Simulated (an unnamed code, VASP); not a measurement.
# Mg3PbS: VASP beside the unnamed code

Aim: how closely do two programs agree when they are given the same cell, functional and k mesh? The cell is taken from a series of runs on this material, whose earlier steps may have relaxed, scaled, displaced or heated it; both programs get it as it stands.

Program: the unnamed code. Level of theory: plane waves, with VASP 6.6.1 beside it; PBE. Results are calculated unless marked as measured.

The structure was built from a prototype and need not be the compound's stable phase.

## 1. The structure

It takes space group Pm-3m (No. 221, cubic). Conventional cell: a = 4.458 Å, b = 4.458 Å, c = 4.458 Å, α = 90.00°, β = 90.00°, γ = 90.00°. Pb has 12 Mg at 3.15 Å nearest. S has 6 Mg at 2.23 Å nearest. Nearest to Mg lie 2 S at 2.23 Å. As first built, before any earlier steps moved the atoms or strained the cell (in the runner's words): all Ca replaced by Mg and O replaced by S in the Pm-3m structure of Ca3PbO. Farther neighbours and most contacts between anions are not listed.

## 2. The unnamed code: relaxation of cell and atoms, PBE

The unnamed code runs on its default PAW (the set named soft_2) files.

The relaxed volume is the usual yardstick between codes: in a stiff, nearly cubic crystal its relative difference is about their pressure difference at one cell divided by the bulk modulus.

input.yaml

```yaml
crystal:
  lattice:
    - [4.45793, 0.0, 0.0]
    - [0.0, 4.45793, 0.0]
    - [0.0, 0.0, 4.45793]
  atoms:
    - { symbol: Pb, position: [0.0, 0.0, 0.0] }
    - { symbol: S, position: [0.5, 0.5, 0.5] }
    - { symbol: Mg, position: [0.5, 0.5, 0.0] }
    - { symbol: Mg, position: [0.5, 0.0, 0.5] }
    - { symbol: Mg, position: [0.0, 0.5, 0.5] }
kpoints:
  mp_grid: { grid: [5, 5, 5] }
scf:
  occupations: { method: fermi_dirac, width: 0.05 }
hamiltonian:
  xc: pbe
  pseudopotentials: { kind: paw }
output:
  forces: true
  stress: true
relax:
  f_tol: 0.02
  max_steps: 50
  cell: {}
```

The run is started by

```console
> dft run input.yaml --threads 2 --pin off --max-ram 5120MiB --backend cpu --events-out ev --progress --plain --runs-dir out
```

Numbers of over 12 decimals in the logs are rounded to 6 here.

The program printed:

```text
Engine: dft, aarch64-unknown-linux-gnu
Pseudopotentials: kind: paw
Pseudopotential: Pb, paw, valence charge 14, recommended cutoff 420 eV (normal), Pb.paw
Pseudopotential: S, paw, valence charge 6, recommended cutoff 420 eV (normal), S.paw
Pseudopotential: Mg, paw, valence charge 10, recommended cutoff 420 eV (normal), Mg.paw
Functional definition: PBE
  parameter kappa = 0.804
  parameter beta = 0.066725
  exchange = pbe_x(kappa = kappa, mu = beta*pi^2/3)
  correlation = pbe_c(beta = beta)
Crystal: 5 atoms, lattice volume = 88.593 Å³
Basis set: ecut = 420 eV, 1743 PW (Γ), exchange–correlation on 60×60×60 points (8 copies of the dense FFT grid, shifted against one another)
Bands: 30, of which v1, the nominal top of the filled ones, is band 25 counted from 1 (24 counted from 0)
Symmetry: 48 space group operations
Space group: Pm-3m (ITA 221), of the structure as read, at distance tolerance 4.5e-5 Å
k-points: 10 of 125
Non-local potential: Pb, projectors of the file, l = 0: 2, l = 1: 2, l = 2: 2, l = 3: 2
Non-local potential: S, projectors of the file, l = 0: 2, l = 1: 2, l = 2: 2
Non-local potential: Mg, projectors of the file, l = 0: 3, l = 1: 2, l = 2: 1
PAW form: soft (Blöchl's): semilocal exchange-correlation on the pseudo side does not see the compensation charge
PAW one-centre angular grid: Pb, 590 points (default); XC on 64 Gauss nodes
PAW one-centre angular grid: S, 110 points (default); XC on 64 Gauss nodes
PAW one-centre angular grid: Mg, 110 points (default); XC on 64 Gauss nodes
Initial density: superposition of atomic densities (neutral atoms: chi_scale 0, normalization atom), corrected by the library's trained network
Initial wavefunctions: pseudopotential atomic-orbital guess
Functional: x = pbe(κ = 0.804, μ = 0.219515), c = pbe(β = 0.066725)
SCF iter   1: F=—  HF=-18579.918652 eV  |F-HF|=—  |Δ(HF+E_count)|=         —  Δρ=5.80e-3  dr2=1.20e-1  ethr=1.77e-3  ⟨swp⟩=7.6  Hψ=1469  notcnv=0
preconditioner: auto → Resta (q_TF=auto, 2.480 Å⁻¹)  ε∞=3.3  [insulator: Δε(μ)=0.191 eV  Ē_g=13.137 eV  σ=0.050 eV  W_gap=0.69  n_scr=26 (ndim 8)  ℏωp=20.1 eV  f_vac=0.000  D(μ)=0.68/eV (n_scr^D=0)  ε∞_Penn≈3.3]
SCF iter   2: F=—  HF=-18579.882001 eV  |F-HF|=—  |Δ(HF+E_count)|=   3.67e-2  Δρ=2.72e-3  dr2=2.09e-2  ethr=2.40e-4  ⟨swp⟩=2.6  Hψ=443  notcnv=0  defer=4
preconditioner: auto → Kerker (q_TF=auto, 2.480 Å⁻¹)  [metal: Δε(μ)=0.122 eV  Ē_g=13.073 eV  σ=0.050 eV  W_gap=0.49  n_scr=26 (ndim 8)  ℏωp=20.1 eV  f_vac=0.000  D(μ)=0.94/eV (n_scr^D=0)]
SCF iter   3: F=—  HF=-18579.875187 eV  |F-HF|=—  |Δ(HF+E_count)|=   6.81e-3  Δρ=1.04e-3  dr2=1.26e-3  ethr=4.18e-5  ⟨swp⟩=2.0  Hψ=386  notcnv=0  defer=4
SCF iter   4: F=—  HF=-18579.874939 eV  |F-HF|=—  |Δ(HF+E_count)|=   2.48e-4  Δρ=3.34e-4  dr2=1.09e-4  ethr=2.52e-6  ⟨swp⟩=3.0  Hψ=546  notcnv=0  defer=4
SCF iter   5: F=—  HF=-18579.874898 eV  |F-HF|=—  |Δ(HF+E_count)|=   4.08e-5  Δρ=1.01e-4  dr2=1.24e-5  ethr=2.18e-7  ⟨swp⟩=2.0  Hψ=441  notcnv=0  defer=4
SCF iter   6: F=—  HF=-18579.875501 eV  |F-HF|=—  |Δ(HF+E_count)|=   6.03e-4  Δρ=2.73e-5  dr2=5.35e-7  ethr=2.48e-8  ⟨swp⟩=2.0  Hψ=516  notcnv=0  defer=4
SCF iter   7: F=-18579.875501 eV  HF=-18579.875501 eV  |F-HF|=1.50e-9  |Δ(HF+E_count)|=   5.22e-9  Δρ=6.28e-6  dr2=3.35e-8  ethr=2.00e-10  ⟨swp⟩=4.8  Hψ=1015  notcnv=0
SCF 1 converged in 7 iterations: F = -18579.875501 eV  dr2 = 3.35e-8
  greatest PAW one-centre occupation: 1.000 electrons in one spin orbital (limit 2), on the Mg atom at site 4 (counted from 0), in its partial waves of l = 0
relax step   1: F+E_penalty+E_count = -18579.87550063 eV  Δ(F+E_penalty+E_count) = +0.000e0 eV  max|allowed force component| = 4.149e-29 eV/Å  Δτ_max = 0.0000 Å  P = +21.737 GPa  Ω = 88.593 Å³  (7 SCF iters, dr2 threshold 1.00e-7 eV, accepted)
[...]
relax step   5: F+E_penalty+E_count = -18581.38372523 eV  Δ(F+E_penalty+E_count) = -4.722e-3 eV  max|allowed force component| = 1.031e-29 eV/Å  Δτ_max = 0.0000 Å  P = +0.008 GPa  Ω = 117.303 Å³  energy of the carried Pulay correction = -2.164e-3 eV  (4 SCF iters, dr2 threshold 5.00e-7 eV, accepted)
[...]
relax step   6: F+E_penalty+E_count = -18581.39048358 eV  Δ(F+E_penalty+E_count) = -6.758e-3 eV  max|allowed force component| = 7.376e-30 eV/Å  Δτ_max = 0.0000 Å  P = +0.124 GPa  Ω = 117.303 Å³  stress off target by 1.24e-1 GPa  SCF on the basis re-selected at this cell (its energy is not comparable with the rows above)  (6 SCF iters)
[...]
relax step   7: F+E_penalty+E_count = -18581.39059918 eV  Δ(F+E_penalty+E_count) = -1.156e-4 eV  max|allowed force component| = 1.881e-29 eV/Å  Δτ_max = 0.0000 Å  P = +0.008 GPa  Ω = 117.628 Å³  energy of the carried Pulay correction = -1.777e-5 eV  (4 SCF iters, dr2 threshold 3.86e-8 eV, accepted)
[...]
relax step   8: F+E_penalty+E_count = -18581.39062330 eV  Δ(F+E_penalty+E_count) = -2.411e-5 eV  max|allowed force component| = 1.129e-29 eV/Å  Δτ_max = 0.0000 Å  P = +0.007 GPa  Ω = 117.628 Å³  stress off target by 7.41e-3 GPa  SCF on the basis re-selected at this cell (its energy is not comparable with the rows above)  (5 SCF iters)
basis re-selected at this cell: Δ(F+E_penalty+E_count) = -2.411e-5 eV, ΔP = -0.000 GPa vs the last step (what re-selecting the basis moved, of the pressure what is left beyond the Pulay correction that the steps carried, after the strain that the cell walked since its last selection, with what the two solves' SCF thresholds leave and, on support functions, any second-order correction that the steps lacked; it is no m [...]
SCF converged after 5 iterations
Free energy (F): -18581.390623 eV
Harris-Foulkes:  -18581.390623 eV  (|F-HF|=4.69e-10)
Internal energy: -18581.378132 eV  (E = F + TS)
E sigma→0 (E₀):  -18581.384378 eV
Entropy (-TS):   -0.012491 eV (-2.498 meV/atom)
Fermi energy:    7.714188 eV
--- Per-component energies (eV) ---
  E_band       = -1124.771730
  E_kinetic    = 626.400414
  E_local      = -6109.910174  (includes V_loc(G=0)·N_el)
  E_nonlocal   = 664.176615
  E_hartree    = 2229.181214
  E_xc         = -404.068579
  E_vxc        = -331.481496  (∫ρ·V_xc dr)
  E_paw        = -11887.790465  (= ΣΔE_a)
  E_vpaw       = -432.319562  (= ΣTr[D̂ρ^β])
  E_aug_tail   = 0.000031  (compensation charges beyond the density's cutoff)
  E_ewald      = -3699.367189
  E_smearing   = -0.012491  (= −TS)
  E_closure    = -0.000000  (closes the sum)
  Σ components = -18581.390623   (vs F -18581.390623, Δ=0.00e0)
--- Forces (eV/Å), atoms counted from 1 ---
  atom   1  Pb    -0.00000000    -0.00000000    -0.00000000
  atom   2  S      0.00000000     0.00000000     0.00000000
  atom   3  Mg     0.00000000    -0.00000000     0.00000000
  atom   4  Mg     0.00000000    -0.00000000     0.00000000
  atom   5  Mg    -0.00000000    -0.00000000    -0.00000000
  max |Σ_I F_I| component: 1.72e-29 eV/Å
--- Stress (GPa, compression-positive) ---
        0.007410       0.000000      -0.000000
        0.000000       0.007410      -0.000000
       -0.000000      -0.000000       0.007410
  P = ⅓ Tr σ = 0.0074 GPa (0.074 kbar)
--- Relaxed structure (6 steps of the walk, 6 accepted, 2 SCFs on fresh bases) ---
  F+E_penalty+E_count = -18581.39062330 eV   max|allowed force component| = 1.129e-29 eV/Å   (the final SCF, on the basis selected at the relaxed cell)
  cell:  # Å, volume = 117.6276 Å³
    - [4.899703, 0, 0]
    - [0, 4.899703, 0]
    - [0, 0, 4.899703]
  atoms:
    - { symbol: Pb, position: [0, 0, 0] }
    - { symbol: S, position: [0.5, 0.5, 0.5] }
    - { symbol: Mg, position: [0.5, 0.5, 0] }
    - { symbol: Mg, position: [0.5, 0, 0.5] }
    - { symbol: Mg, position: [0, 0.5, 0.5] }
```

Run time: 7.9 s. Hardware: 2 threads of Arm Neoverse V1, shared host; peak memory 0.38 GiB.

## 3. VASP: relaxation of cell and atoms, PBE

The same cell, functional, mesh and smearing now go to VASP, with its own data sets.

Lines of VASP's logs that name or quote its potential files are left out.

INCAR

```
SYSTEM = Mg3PbS
PREC     = Accurate       ! precision mode
ENCUT    = 600            ! plane-wave cutoff, eV
EDIFF    = 1E-6           ! SCF threshold, eV
ISMEAR   = -1             ! smearing method
SIGMA    = 0.05           ! smearing width, eV
LREAL    = .False.        ! projectors in reciprocal space
LASPH    = .True.         ! aspherical terms in the spheres
NELM     = 100            ! most SCF steps
ALGO     = Normal         ! electronic algorithm
ISIF     = 3              ! what is computed and relaxed
LWAVE    = .False.        ! write WAVECAR
LCHARG   = .False.        ! write CHGCAR
GGA      = PE             ! functional
IBRION   = 2              ! ionic algorithm
NSW      = 70             ! ionic steps
EDIFFG   = -0.02          ! ionic threshold
```

POSCAR

```
Mg3PbS
1.0
    4.4579300000      0.0000000000      0.0000000000
    0.0000000000      4.4579300000      0.0000000000
    0.0000000000      0.0000000000      4.4579300000
Pb S Mg
1 1 3
Direct
    0.0000000000      0.0000000000      0.0000000000
    0.5000000000      0.5000000000      0.5000000000
    0.5000000000      0.5000000000      0.0000000000
    0.5000000000      0.0000000000      0.5000000000
    0.0000000000      0.5000000000      0.5000000000
```

KPOINTS

```
regular mesh
0
Gamma
  5 5 5
  0 0 0
```

PAW data sets: Pb_d, S and Mg (PBE family, release 64).

The run is started by

```console
> mpirun -np 1 vasp_std > vasp.out
```

The program printed:

```text
[banner, memory and clock lines left out]
POSCAR found type information on POSCAR PbS Mg
 POSCAR found :  3 types and       5 ions
 LDA part: xc-table for (Slater+PW92), standard interpolation
 POSCAR, INCAR and KPOINTS ok, starting setup
 FFT: planning ... GRIDC
 FFT: planning ... GRID_SOFT
 FFT: planning ... GRID
 WAVECAR not read
 entering main loop
N       E                     dE             d eps       ncg     rms          rms(c)
DAV:   1     0.205744489989E+03    0.20574E+03   -0.12672E+04   340   0.159E+03
DAV:   2     0.774863288053E+01   -0.19800E+03   -0.19343E+03   342   0.353E+02
DAV:   3    -0.122838367556E+02   -0.20032E+02   -0.19855E+02   478   0.112E+02
DAV:   4    -0.128909191538E+02   -0.60708E+00   -0.60580E+00   430   0.215E+01
DAV:   5    -0.129048923430E+02   -0.13973E-01   -0.13968E-01   478   0.339E+00    0.100E+01
DAV:   6    -0.123302262335E+02    0.57467E+00   -0.92471E-01   351   0.590E+00    0.689E+00
DAV:   7    -0.122118082248E+02    0.11842E+00   -0.68538E-01   379   0.576E+00    0.252E+00
DAV:   8    -0.121997370828E+02    0.12071E-01   -0.11269E-01   438   0.217E+00    0.536E-01
DAV:   9    -0.121985590490E+02    0.11780E-02   -0.15781E-02   385   0.102E+00    0.122E-01
DAV:  10    -0.121987002113E+02   -0.14116E-03   -0.24057E-03   409   0.266E-01    0.566E-02
DAV:  11    -0.121986207634E+02    0.79448E-04   -0.23505E-04   460   0.130E-01    0.255E-02
DAV:  12    -0.121986152470E+02    0.55164E-05   -0.94172E-05   399   0.671E-02    0.168E-02
DAV:  13    -0.121986161771E+02   -0.93015E-06   -0.63304E-06   429   0.176E-02
   1 F= -.12198616E+02 E0= -.12194360E+02  d E =-.121986E+02
[...]
2 F= -.13655122E+02 E0= -.13647470E+02  d E =-.145651E+01
[...]
3 F= -.13688458E+02 E0= -.13682332E+02  d E =-.148984E+01
       N       E                     dE             d eps       ncg     rms          rms(c)
DAV:   1    -0.137011094121E+02   -0.12651E-01   -0.35124E-01   423   0.841E+00    0.647E-01
DAV:   2    -0.136905596373E+02    0.10550E-01   -0.27183E-02   412   0.213E+00    0.199E-01
DAV:   3    -0.136892702802E+02    0.12894E-02   -0.55303E-03   431   0.909E-01    0.908E-02
DAV:   4    -0.136892113262E+02    0.58954E-04   -0.23695E-04   392   0.105E-01    0.225E-02
DAV:   5    -0.136892040487E+02    0.72776E-05   -0.27239E-05   445   0.649E-02    0.142E-02
DAV:   6    -0.136892011821E+02    0.28665E-05   -0.35061E-06   345   0.199E-02    0.327E-03
DAV:   7    -0.136892007324E+02    0.44975E-06   -0.65668E-07   173   0.951E-03
   4 F= -.13689201E+02 E0= -.13682987E+02  d E =-.149058E+01
[... lines that VASP prints between these steps are left out, but for these:]
 ZBRENT: interpolating
 reached required accuracy - stopping structural energy minimisation
```

OUTCAR, selected parts (step 3):

```text
 ion  position               nearest neighbor table
   1  0.000  0.000  0.000-   3 3.15   4 3.15   5 3.15   4 3.15   5 3.15   3 3.15   5 3.15   5 3.15
                             3 3.15   4 3.15   4 3.15   3 3.15
   2  0.500  0.500  0.500-   3 2.23   4 2.23   5 2.23   3 2.23   4 2.23   5 2.23
   3  0.500  0.500  0.000-   2 2.23   2 2.23   4 3.15   5 3.15   1 3.15   4 3.15   5 3.15   1 3.15
                             4 3.15   4 3.15   1 3.15   5 3.15   5 3.15   1 3.15
   4  0.500  0.000  0.500-   2 2.23   2 2.23   3 3.15   5 3.15   1 3.15   3 3.15   1 3.15   3 3.15
                             5 3.15   3 3.15   1 3.15   5 3.15   1 3.15   5 3.15
   5  0.000  0.500  0.500-   2 2.23   2 2.23   3 3.15   4 3.15   1 3.15   3 3.15   1 3.15   4 3.15
                             1 3.15   1 3.15   3 3.15   4 3.15   3 3.15   4 3.15

----------------------------------------------------------------------------------------

  volume of cell :      88.5931

  direct lattice vectors                    reciprocal lattice vectors
     4.457930000  0.000000000  0.000000000     0.224319359  0.000000000  0.000000000
     0.000000000  4.457930000  0.000000000     0.000000000  0.224319359  0.000000000
     0.000000000  0.000000000  4.457930000     0.000000000  0.000000000  0.224319359

 Following reciprocal coordinates:
            Coordinates               Weight
  0.000000  0.000000  0.000000      1.000000
  0.200000  0.000000  0.000000      6.000000
  0.400000  0.000000  0.000000      6.000000
  0.200000  0.200000  0.000000     12.000000
  0.400000  0.200000  0.000000     24.000000
  0.400000  0.400000  0.000000     12.000000
  0.200000  0.200000  0.200000      8.000000
  0.400000  0.200000  0.200000     24.000000
  0.400000  0.400000  0.200000     24.000000
[...]
--------------------------------------- Ionic step        4  -------------------------------------------

 number of electron      25.9999995 magnetization

 Free energy of the ion-electron system (eV)
  ---------------------------------------------------
  PAW double counting   =      2539.72670857    -2366.14255677
  entropy T*S    EENTRO =        -0.01242756
  ext. energy  EPLUGINS =         0.00000000
  ---------------------------------------------------
  free energy    TOTEN  =       -13.68920073 eV

  energy without entropy =      -13.67677317  energy(sigma->0) =      -13.68298695

 E-fermi :   4.8119

 val. band max:        4.6400024975   @ k =   0.2000   0.0000   0.0000
 cond. band min:       4.8166734902   @ k =   0.4000   0.4000   0.0000
 fundamental gap:      0.1766709927
 Fermi energy:         4.8119310404

 k-point     1 :       0.0000    0.0000    0.0000
  band No.  band energies     occupation
      1     -11.4874      2.00000
      2     -11.4874      2.00000
      3     -11.4874      2.00000
      4     -11.4846      2.00000
      5     -11.4846      2.00000
      6     -10.2404      2.00000
      7      -3.7606      2.00000
      8      -0.9349      2.00000
      9      -0.9349      2.00000
     10      -0.9349      2.00000
     11       4.4233      1.99916
     12       4.4233      1.99916
     13       4.4880      1.99693
     14       4.8703      0.47469
     15       4.8703      0.47469
     16       4.8703      0.47469
     17       8.5744      0.00000

 k-point     2 :       0.2000    0.0000    0.0000
  band No.  band energies     occupation
      1     -11.4887      2.00000
      2     -11.4887      2.00000
      3     -11.4872      2.00000
      4     -11.4843      2.00000
      5     -11.4805      2.00000
      6     -10.2079      2.00000
      7      -3.7970      2.00000
      8      -0.9931      2.00000
      9      -0.8815      2.00000
     10      -0.8815      2.00000
     11       2.7236      2.00000
     12       4.6378      1.94033
     13       4.6400      1.93778
     14       4.6400      1.93778
     15       5.1128      0.00486
     16       6.8419      0.00000
     17       8.2006      0.00000

 k-point     3 :       0.4000    0.0000    0.0000
  band No.  band energies     occupation
      1     -11.4909      2.00000
      2     -11.4909      2.00000
      3     -11.4870      2.00000
      4     -11.4839      2.00000
      5     -11.4737      2.00000
      6     -10.1537      2.00000
      7      -3.8852      2.00000
      8      -0.9083      2.00000
      9      -0.7896      2.00000
     10      -0.7896      2.00000
     11       1.4202      2.00000
     12       4.2639      1.99997
     13       4.2639      1.99997
     14       5.2018      0.00082
     15       6.4672      0.00000
     16       6.8405      0.00000
     17       8.4398      0.00000

------------------------ aborting loop because EDIFF is reached ----------------------------------------

  FORCE on cell =-STRESS in cart. coord.  units (eV):
  Direction    XX          YY          ZZ          XY          YZ          ZX
  --------------------------------------------------------------------------------------
  augment   107.78188   107.78188   107.78188     0.00000     0.00000     0.00000
  -------------------------------------------------------------------------------------
  Total       -0.0183642     -0.0183642     -0.0183642     -0.0000000     -0.0000000      0.0000000
  in kB       -0.2507882     -0.2507882     -0.2507882     -0.0000000     -0.0000000      0.0000000
  external PRESSURE =      -0.2507882 kB  Pullay stress =       0.0000000 kB

 VOLUME and BASIS-vectors are now :
 -----------------------------------------------------------------------------
  energy-cutoff  :      600.00
  volume of cell :      117.32
      direct lattice vectors                 reciprocal lattice vectors
     4.895442057 -0.000000000 -0.000000000     0.204271645  0.000000000 -0.000000000
    -0.000000000  4.895442057 -0.000000000     0.000000000  0.204271645  0.000000000
     0.000000000 -0.000000000  4.895442057     0.000000000  0.000000000  0.204271645

 POSITION                                       TOTAL-FORCE (eV/Angst)
 -----------------------------------------------------------------------------------
      0.00000      0.00000      0.00000         0.000000     -0.000000      0.000000
      2.44772      2.44772      2.44772        -0.000000      0.000000      0.000000
      2.44772      2.44772     -0.00000         0.000000      0.000000      0.000000
      2.44772     -0.00000      2.44772         0.000000      0.000000      0.000000
      0.00000      2.44772      2.44772         0.000000      0.000000      0.000000
 -----------------------------------------------------------------------------------
    total drift:                                0.000000      0.000000      0.000000

  FREE ENERGIE OF THE ION-ELECTRON SYSTEM (eV)
  ---------------------------------------------------
  free  energy   TOTEN  =       -13.6892007324 eV

  energy  without entropy=      -13.6767731714  energy(sigma->0) =      -13.68298695

 reached required accuracy - stopping structural energy minimisation

[... 7 further parts left out ...]
```

## 4. Side by side

Known differences besides the potentials themselves: the data sets hold 50 valence electrons in the unnamed code (on its default PAW (the set named soft_2) files) and 26 in VASP; the cutoff is 420 eV in the unnamed code and 600 eV in VASP; the unnamed code adds a Pulay correction to the stress that steers its cell, VASP none. Total energies have different zeros and are not compared.

The two programs side by side:

```tsv
quantity	unnamed code	VASP	difference
volume (Å³)	117.63	117.32	+0.26 %
edge a after relaxation, in the typed setting (Å)	4.900	4.895	+0.09 %
```

## 5. Outcome

```json
{
  "difference in volume (relaxation of cell and atoms, PBE)": "0.26 %"
}
```

The difference in volume is 0.26 % (relaxation of cell and atoms, PBE), within the 1.2 % picked in this series as the mark of a large difference, as far as the stopping tolerances let one tell. The data sets hold unlike numbers of valence electrons (50 in the unnamed code and 26 in VASP), so part of the differences may come from the potentials. Such differences can come from data sets, numerical settings and the points named under the comparisons, not from the functional's error against experiment.

[Lines on the potential files, build, host, timing and source positions are cut from VASP's logs without a mark.]

[Logs are printed without paths, hosts, clocks, repeated set-up lines and the standing remarks that a program may print on its own settings, such as how far it seeks lower states.]

[Hosts, paths, dates, database ids (printed as entryN), source tags and the programs' standing remarks are cut or masked in the printed files.]

[VASP runs that did not converge can be left out without a line of their own.]
